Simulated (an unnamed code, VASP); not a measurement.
# Cross-check of BaZrO3 between VASP and the unnamed code

One calculation is typed for both programs; each brings its own data sets and cutoff. How far apart do they land? The cell is taken from a series of VASP runs on this material, whose earlier steps may have relaxed, scaled or displaced it; both programs get it as it stands.

Main program and level: unnamed code; plane waves, with VASP 6.6.1 beside it; zone-centre phonons at LDA and zone-centre phonons at r2SCAN.

## (1) The structure

Symmetry: Pm-3m, No. 221, cubic system. Conventional cell: a = 4.159 Å, b = 4.159 Å, c = 4.159 Å, α = 90.00°, β = 90.00°, γ = 90.00°. Nearest to Ba lie 12 O at 2.94 Å. Nearest to Zr lie 6 O at 2.08 Å. Nearest to O lie 2 Zr at 2.08 Å and 4 Ba at 2.94 Å. Farther neighbours and most contacts between anions are not listed.

Coordinates:

```cif
data_structure
_symmetry_space_group_name_H-M 'Pm-3m'
_symmetry_Int_Tables_number 221
_cell_length_a 4.1592
_cell_length_b 4.1592
_cell_length_c 4.1592
_cell_angle_alpha 90.000
_cell_angle_beta 90.000
_cell_angle_gamma 90.000
_cell_volume 71.95
loop_
_atom_site_label
_atom_site_type_symbol
_atom_site_symmetry_multiplicity
_atom_site_Wyckoff_symbol
_atom_site_fract_x
_atom_site_fract_y
_atom_site_fract_z
_atom_site_occupancy
Ba1 Ba 1 a 0.00000 0.00000 0.00000 1
Zr1 Zr 1 b 0.50000 0.50000 0.50000 1
O1 O 3 c 0.50000 0.50000 0.00000 1
```

## (2) VASP: zone-centre phonons, LDA

Second derivatives magnify differences that forces hide, and they need a tight electronic threshold.

Lines of VASP's logs that name or quote its potential files are left out.

Contents of INCAR:

```
SYSTEM = BaZrO3
PREC = Accurate
ENCUT = 520
EDIFF = 1E-08
NELM = 100
ISMEAR = 0
SIGMA = 0.03
LREAL = .FALSE.
ALGO = Normal
GGA = CA
NBANDS = 26
LORBIT = 11
LWAVE = .FALSE.
LCHARG = .FALSE.
KPAR = 4
IBRION = 6
NFREE = 2
POTIM = 0.015
NSW = 1
ISIF = 2
```

Contents of POSCAR:

```
BaZrO3
1.0
    4.1592118745      0.0000000000      0.0000000000
    0.0000000000      4.1592118745      0.0000000000
    0.0000000000      0.0000000000      4.1592118745
Ba Zr O
1 1 3
Direct
    0.0000000000      0.0000000000      0.0000000000
    0.5000000000      0.5000000000      0.5000000000
    0.5000000000      0.5000000000      0.0000000000
    0.5000000000      0.0000000000      0.5000000000
    0.0000000000      0.5000000000      0.5000000000
```

Contents of KPOINTS:

```
Automatic mesh
0
Gamma
6 6 6
0 0 0
```

The projector-augmented-wave data sets are Ba_sv, Zr_sv and O (LDA family, release 64).

The run is started by

```sh
> mpirun -np 4 vasp_std
```

Numbers of over 12 decimals in the logs are rounded to 6 here.

The log of the run:

```text
[banner, memory and clock lines left out]
running    4 mpi-ranks, on    1 nodes
 distrk:  each k-point on    1 cores,    4 groups
 distr:  one band on    1 cores,    1 groups

 POSCAR found type information on POSCAR BaZrO
 POSCAR found :  3 types and       5 ions
 LDA part: xc-table for (Slater(with rela. corr.)+CA(PZ))
 , standard interpolation
 POSCAR, INCAR and KPOINTS ok, starting setup
 FFT: planning ... GRIDC
 FFT: planning ... GRID_SOFT
 FFT: planning ... GRID
 WAVECAR not read
 entering main loop
       N       E                     dE             d eps       ncg     rms          rms(c)
DAV:   1     0.310234541219E+03    0.31023E+03   -0.22090E+04  1040   0.151E+03
DAV:   2    -0.330644494382E+02   -0.34330E+03   -0.33653E+03  1286   0.370E+02
DAV:   3    -0.526567173758E+02   -0.19592E+02   -0.19545E+02  1686   0.850E+01
DAV:   4    -0.530629376957E+02   -0.40622E+00   -0.40591E+00  1456   0.104E+01
DAV:   5    -0.530735957202E+02   -0.10658E-01   -0.10657E-01  1472   0.121E+00    0.306E+01
DAV:   6    -0.459787293846E+02    0.70949E+01   -0.40363E+01  1260   0.406E+01    0.140E+01
DAV:   7    -0.458103186108E+02    0.16841E+00   -0.30331E+00  1430   0.100E+01    0.849E+00
DAV:   8    -0.457457210744E+02    0.64598E-01   -0.32807E-01  1322   0.434E+00    0.681E-01
DAV:   9    -0.457416345194E+02    0.40866E-02   -0.49243E-02  1542   0.130E+00    0.489E-01
DAV:  10    -0.457416021403E+02    0.32379E-04   -0.12589E-02  1408   0.946E-01    0.251E-01
DAV:  11    -0.457412490055E+02    0.35313E-03   -0.21866E-03  1286   0.406E-01    0.287E-02
DAV:  12    -0.457412505914E+02   -0.15860E-05   -0.11145E-04  1444   0.735E-02    0.264E-02
DAV:  13    -0.457412488552E+02    0.17362E-05   -0.84242E-06  1310   0.205E-02    0.259E-03
DAV:  14    -0.457412488826E+02   -0.27388E-07   -0.73192E-07  1506   0.676E-03    0.301E-03
DAV:  15    -0.457412488656E+02    0.16972E-07   -0.74925E-08  1370   0.239E-03    0.567E-04
DAV:  16    -0.457412488650E+02    0.59572E-09   -0.11315E-08   894   0.765E-04
   1 F= -.45741249E+02 E0= -.45741249E+02  d E =-.605029E-20
[... from here on, the cycles between the ionic steps are left out ...]
   2 F= -.45740813E+02 E0= -.45740813E+02  d E =-.926661E-40
   3 F= -.45740813E+02 E0= -.45740813E+02  d E =-.111065E-37
   4 F= -.45740160E+02 E0= -.45740160E+02  d E =-.575668E-38
   5 F= -.45740160E+02 E0= -.45740160E+02  d E =-.580469E-38
   6 F= -.45740978E+02 E0= -.45740978E+02  d E =-.119941E-37
   7 F= -.45740978E+02 E0= -.45740978E+02  d E =-.119861E-37
   8 F= -.45739683E+02 E0= -.45739683E+02  d E =-.716442E-38
 Finite differences progress:
  Degree of freedom:   4/  4
  Displacement:        1/  2
  Total:               7/  8
 bond charge predicted
       N       E                     dE             d eps       ncg     rms          rms(c)
DAV:   1    -0.457362664020E+02    0.34164E-02   -0.40564E+00  2084   0.104E+01    0.248E-01
DAV:   2    -0.457404233265E+02   -0.41569E-02   -0.64573E-02  2460   0.121E+00    0.150E-01
DAV:   3    -0.457396998170E+02    0.72351E-03   -0.38662E-03  2578   0.346E-01    0.541E-02
DAV:   4    -0.457396884690E+02    0.11348E-04   -0.34188E-04  2556   0.110E-01    0.295E-02
DAV:   5    -0.457396843525E+02    0.41164E-05   -0.15150E-05  3000   0.278E-02    0.163E-02
DAV:   6    -0.457396829161E+02    0.14364E-05   -0.39244E-06  2656   0.164E-02    0.364E-03
DAV:   7    -0.457396828334E+02    0.82700E-07   -0.86649E-07  2602   0.622E-03    0.161E-03
DAV:   8    -0.457396828277E+02    0.56843E-08   -0.12865E-07  2372   0.265E-03    0.529E-04
DAV:   9    -0.457396828246E+02    0.30768E-08   -0.26071E-08  1982   0.109E-03
   9 F= -.45739683E+02 E0= -.45739683E+02  d E =-.713018E-38
 Finite differences progress:
  Degree of freedom:   4/  4
  Displacement:        2/  2
  Total:               8/  8
```

OUTCAR, selected parts (step 2):

```text
ion  position               nearest neighbor table
   1  0.000  0.000  0.000-   3 2.94   4 2.94   5 2.94   4 2.94   5 2.94   3 2.94   5 2.94   5 2.94
                             3 2.94   4 2.94   4 2.94   3 2.94   2 3.60   2 3.60   2 3.60   2 3.60
   2  0.500  0.500  0.500-   3 2.08   4 2.08   5 2.08   3 2.08   4 2.08   5 2.08   1 3.60   1 3.60
                             1 3.60   1 3.60   1 3.60   1 3.60   1 3.60   1 3.60
   3  0.500  0.500  0.000-   2 2.08   2 2.08   1 2.94   1 2.94   1 2.94   1 2.94
   4  0.500  0.000  0.500-   2 2.08   2 2.08   1 2.94   1 2.94   1 2.94   1 2.94
   5  0.000  0.500  0.500-   2 2.08   2 2.08   1 2.94   1 2.94   1 2.94   1 2.94

  LATTYP: Found a simple cubic cell.
 ALAT       =     4.1592118745

 Subroutine GETGRP returns: Found 48 space group operations
 (whereof 48 operations were pure point group operations)

The static configuration has the point symmetry O_h .

 Found     20 irreducible k-points:

   k-points           NKPTS =     20   k-points in BZ     NKDIM =     20   number of bands    NBANDS=     26

   dimension x,y,z NGX =    32 NGY =   32 NGZ =   32
   dimension x,y,z NGXF=    64 NGYF=   64 NGZF=   64

   ENCUT  =  520.0 eV  38.22 Ry    6.18 a.u.   7.73  7.73  7.73*2*pi/ulx,y,z

   NELECT =      40.0000    total number of electrons

 k-points in reciprocal lattice and weights: Automatic mesh
   0.00000000  0.00000000  0.00000000       0.005
   0.16666667  0.00000000  0.00000000       0.028
   0.33333333  0.00000000  0.00000000       0.028
   0.50000000  0.00000000  0.00000000       0.014
   0.16666667  0.16666667  0.00000000       0.056
   0.33333333  0.16666667  0.00000000       0.111
   0.50000000  0.16666667  0.00000000       0.056
   0.33333333  0.33333333  0.00000000       0.056
   0.50000000  0.33333333  0.00000000       0.056
[...]
0.50000000  0.50000000  0.33333333       0.028
   0.50000000  0.50000000  0.50000000       0.005

 average (electrostatic) potential at core
       1 -32.6711       2 -77.6708       3 -70.3501       4 -70.3488       5 -70.3488

 E-fermi :   3.9070

 k-point     1 :       0.0000    0.0000    0.0000
  band No.  band energies     occupation
    ...
     16       2.6001      2.00000
     17       2.6012      2.00000
     18       3.4485      2.00000
     19       3.4492      2.00000
     20       3.4492      2.00000
     21       6.7556      0.00000
     22       6.7568      0.00000
     23       6.7568      0.00000
     24       8.1807      0.00000
     25       8.1810      0.00000
    ...

 k-point     2 :       0.1667    0.0000    0.0000
  band No.  band energies     occupation
    ...
     16       2.3385      2.00000
     17       2.3875      2.00000
     18       2.7602      2.00000
     19       3.3633      2.00000
     20       3.3635      2.00000
     21       6.8590      0.00000
     22       7.4027      0.00000
     23       7.4028      0.00000
     24       8.6406      0.00000
     25       8.6521      0.00000
    ...

 k-point     3 :       0.3333    0.0000    0.0000
  band No.  band energies     occupation
    ...
     16       1.9771      2.00000
     17       2.0147      2.00000
     18       2.0332      2.00000
     19       3.2606      2.00000
     20       3.2609      2.00000
     21       7.0937      0.00000
     22       8.6958      0.00000
     23       8.6971      0.00000
     24       9.5685      0.00000
     25       9.7139      0.00000
    ...

 POSITION                                       TOTAL-FORCE (eV/Angst)
 -----------------------------------------------------------------------------------
      0.00000      0.00000      0.00000         0.000000      0.000000     -0.017956
      2.07961      2.07961      2.07961        -0.000000      0.000000     -0.089251
      2.07961      2.07961     -0.01500         0.000000      0.000000      0.208924
      2.07961      0.00000      2.07961        -0.000000      0.000000     -0.050858
      0.00000      2.07961      2.07961         0.000000      0.000000     -0.050858
 -----------------------------------------------------------------------------------
    total drift:                               -0.000000     -0.000000      0.000216

  FREE ENERGIE OF THE ION-ELECTRON SYSTEM (eV)
  ---------------------------------------------------
  free  energy   TOTEN  =       -45.7396828246 eV

  energy  without entropy=      -45.7396828246  energy(sigma->0) =      -45.73968282

 Eigenvectors and eigenvalues of the dynamical matrix
 ----------------------------------------------------

   1 f  =   15.687480 THz    98.567346 2PiTHz  523.278018 cm-1    64.878176 meV
             X         Y         Z           dx          dy          dz
      0.000000  0.000000  0.000000     0.000000   -0.000000   -0.023936
      2.079606  2.079606  2.079606     0.000000   -0.000000   -0.158820
      2.079606  2.079606  0.000000     0.000000   -0.000000    0.927328
      2.079606  0.000000  2.079606     0.000000    0.000000   -0.239025
      0.000000  2.079606  2.079606    -0.000000   -0.000000   -0.239025

   2 f  =   15.687480 THz    98.567346 2PiTHz  523.278018 cm-1    64.878176 meV
             X         Y         Z           dx          dy          dz
      0.000000  0.000000  0.000000     0.019798    0.013454    0.000000
      2.079606  2.079606  2.079606     0.131359    0.089266    0.000000
      2.079606  2.079606  0.000000     0.197697    0.134347    0.000000
      2.079606  0.000000  2.079606     0.197697   -0.521215    0.000000
      0.000000  2.079606  2.079606    -0.766989    0.134347   -0.000000

   3 f  =   15.687480 THz    98.567346 2PiTHz  523.278018 cm-1    64.878176 meV
             X         Y         Z           dx          dy          dz
      0.000000  0.000000  0.000000    -0.013454    0.019798    0.000000
      2.079606  2.079606  2.079606    -0.089266    0.131359   -0.000000
      2.079606  2.079606  0.000000    -0.134347    0.197697    0.000000
      2.079606  0.000000  2.079606    -0.134347   -0.766989   -0.000000
      0.000000  2.079606  2.079606     0.521215    0.197697   -0.000000

   4 f  =    5.890822 THz    37.013125 2PiTHz  196.496662 cm-1    24.362470 meV
             X         Y         Z           dx          dy          dz
      0.000000  0.000000  0.000000     0.070842    0.254828   -0.009800
      2.079606  2.079606  2.079606    -0.196551   -0.707019    0.027190
      2.079606  2.079606  0.000000     0.116599    0.419423   -0.003911
      2.079606  0.000000  2.079606     0.116599    0.101707   -0.016130
      0.000000  2.079606  2.079606     0.028275    0.419423   -0.016130

   5 f  =    5.890822 THz    37.013125 2PiTHz  196.496662 cm-1    24.362470 meV
             X         Y         Z           dx          dy          dz
      0.000000  0.000000  0.000000     0.255001   -0.070897   -0.000171
      2.079606  2.079606  2.079606    -0.707499    0.196703    0.000473
      2.079606  2.079606  0.000000     0.419707   -0.116689   -0.000068
      2.079606  0.000000  2.079606     0.419707   -0.028296   -0.000281
      0.000000  2.079606  2.079606     0.101777   -0.116689   -0.000281

   6 f  =    5.890822 THz    37.013125 2PiTHz  196.496662 cm-1    24.362470 meV
             X         Y         Z           dx          dy          dz
      0.000000  0.000000  0.000000    -0.002789   -0.009396   -0.264492
      2.079606  2.079606  2.079606     0.007739    0.026070    0.733831
      2.079606  2.079606  0.000000    -0.004591   -0.015465   -0.105564
      2.079606  0.000000  2.079606    -0.004591   -0.003750   -0.435328
      0.000000  2.079606  2.079606    -0.001113   -0.015465   -0.435328

   7 f  =    5.349198 THz    33.610005 2PiTHz  178.430055 cm-1    22.122497 meV
             X         Y         Z           dx          dy          dz
      0.000000  0.000000  0.000000     0.000000    0.000000    0.000000
      2.079606  2.079606  2.079606    -0.000000   -0.000000   -0.000000
      2.079606  2.079606  0.000000    -0.011395    0.050938    0.000000
      2.079606  0.000000  2.079606     0.011395   -0.000000   -0.705178
      0.000000  2.079606  2.079606    -0.000000   -0.050938    0.705178

   8 f  =    5.349198 THz    33.610005 2PiTHz  178.430055 cm-1    22.122497 meV
             X         Y         Z           dx          dy          dz
      0.000000  0.000000  0.000000    -0.000000    0.000000   -0.000000
      2.079606  2.079606  2.079606     0.000000   -0.000000    0.000000
      2.079606  2.079606  0.000000    -0.598726    0.374405   -0.000000
      2.079606  0.000000  2.079606     0.598726    0.000000    0.036720
      0.000000  2.079606  2.079606     0.000000   -0.374405   -0.036720

   9 f  =    5.349198 THz    33.610005 2PiTHz  178.430055 cm-1    22.122497 meV
             X         Y         Z           dx          dy          dz
      0.000000  0.000000  0.000000     0.000000   -0.000000    0.000000
      2.079606  2.079606  2.079606    -0.000000    0.000000   -0.000000
      2.079606  2.079606  0.000000    -0.376029   -0.597684    0.000000
      2.079606  0.000000  2.079606     0.376029   -0.000000   -0.037097
      0.000000  2.079606  2.079606     0.000000    0.597684    0.037097

  10 f  =    3.160942 THz    19.860784 2PiTHz  105.437674 cm-1    13.072600 meV
             X         Y         Z           dx          dy          dz
      0.000000  0.000000  0.000000     0.649136   -0.017096   -0.105028
      2.079606  2.079606  2.079606    -0.321137    0.008458    0.051959
      2.079606  2.079606  0.000000    -0.435980    0.011482    0.042552
      2.079606  0.000000  2.079606    -0.435980    0.006926    0.070540
      0.000000  2.079606  2.079606    -0.262998    0.011482    0.070540

  11 f  =    3.160942 THz    19.860784 2PiTHz  105.437674 cm-1    13.072600 meV
             X         Y         Z           dx          dy          dz
      0.000000  0.000000  0.000000    -0.012472   -0.657004    0.029857
      2.079606  2.079606  2.079606     0.006170    0.325029   -0.014771
      2.079606  2.079606  0.000000     0.008377    0.441264   -0.012096
      2.079606  0.000000  2.079606     0.008377    0.266185   -0.020053
      0.000000  2.079606  2.079606     0.005053    0.441264   -0.020053

  12 f  =    3.160942 THz    19.860784 2PiTHz  105.437674 cm-1    13.072600 meV
             X         Y         Z           dx          dy          dz
      0.000000  0.000000  0.000000     0.105677    0.027472    0.648674
      2.079606  2.079606  2.079606    -0.052280   -0.013591   -0.320909
      2.079606  2.079606  0.000000    -0.070976   -0.018451   -0.262811
      2.079606  0.000000  2.079606    -0.070976   -0.011130   -0.435670
      0.000000  2.079606  2.079606    -0.042815   -0.018451   -0.435670

  13 f/i=    0.001632 THz     0.010255 2PiTHz    0.054440 cm-1     0.006750 meV
             X         Y         Z           dx          dy          dz
      0.000000  0.000000  0.000000    -0.083327    0.063941    0.696880
      2.079606  2.079606  2.079606    -0.067883    0.052090    0.567721
      2.079606  2.079606  0.000000    -0.028453    0.021833    0.237889
      2.079606  0.000000  2.079606    -0.028453    0.021827    0.237958
      0.000000  2.079606  2.079606    -0.028445    0.021833    0.237958

  14 f/i=    0.001632 THz     0.010255 2PiTHz    0.054440 cm-1     0.006750 meV
             X         Y         Z           dx          dy          dz
      0.000000  0.000000  0.000000     0.272296    0.649460   -0.027031
      2.079606  2.079606  2.079606     0.221829    0.529089   -0.022021
      2.079606  2.079606  0.000000     0.092979    0.221765   -0.009227
      2.079606  0.000000  2.079606     0.092979    0.221702   -0.009230
      0.000000  2.079606  2.079606     0.092952    0.221765   -0.009230

  15 f/i=    0.001632 THz     0.010255 2PiTHz    0.054440 cm-1     0.006750 meV
             X         Y         Z           dx          dy          dz
      0.000000  0.000000  0.000000     0.644659   -0.266059    0.101495
      2.079606  2.079606  2.079606     0.525178   -0.216748    0.082684
      2.079606  2.079606  0.000000     0.220126   -0.090849    0.034647
      2.079606  0.000000  2.079606     0.220126   -0.090823    0.034656
      0.000000  2.079606  2.079606     0.220063   -0.090849    0.034656

 ELASTIC MODULI CONTR FROM IONIC RELAXATION (kBar)
 Direction    XX          YY          ZZ          XY          YZ          ZX
 --------------------------------------------------------------------------------
 XX           0.0000      0.0000      0.0000      0.0000      0.0000      0.0000
 YY           0.0000      0.0000      0.0000      0.0000      0.0000      0.0000
 ZZ           0.0000      0.0000      0.0000      0.0000      0.0000      0.0000
 XY           0.0000      0.0000      0.0000      0.0000      0.0000      0.0000
 YZ           0.0000      0.0000      0.0000      0.0000      0.0000      0.0000
 ZX           0.0000      0.0000      0.0000      0.0000      0.0000      0.0000
 --------------------------------------------------------------------------------

 total charge
# of ion       s       p       d       tot
------------------------------------------
    1        2.000   5.619   0.290   7.909
    2        2.211   6.098   1.486   9.795
    3        1.551   3.475   0.000   5.027
    4        1.551   3.475   0.000   5.027
    5        1.551   3.475   0.000   5.027
--------------------------------------------------
tot          8.865  22.143   1.775  32.783

[... 3 further parts left out ...]
```

[end of part 1 of 2]

[Lines on the potential files, build, host, timing and source positions are cut from VASP's logs without a mark.]

[Logs are printed without paths, hosts, clocks, repeated set-up lines and the standing remarks that a program may print on its own settings, such as how far it seeks lower states.]

[Hosts, paths, dates, database ids (printed as entryN), source tags and the programs' standing remarks are cut or masked in the printed files.]
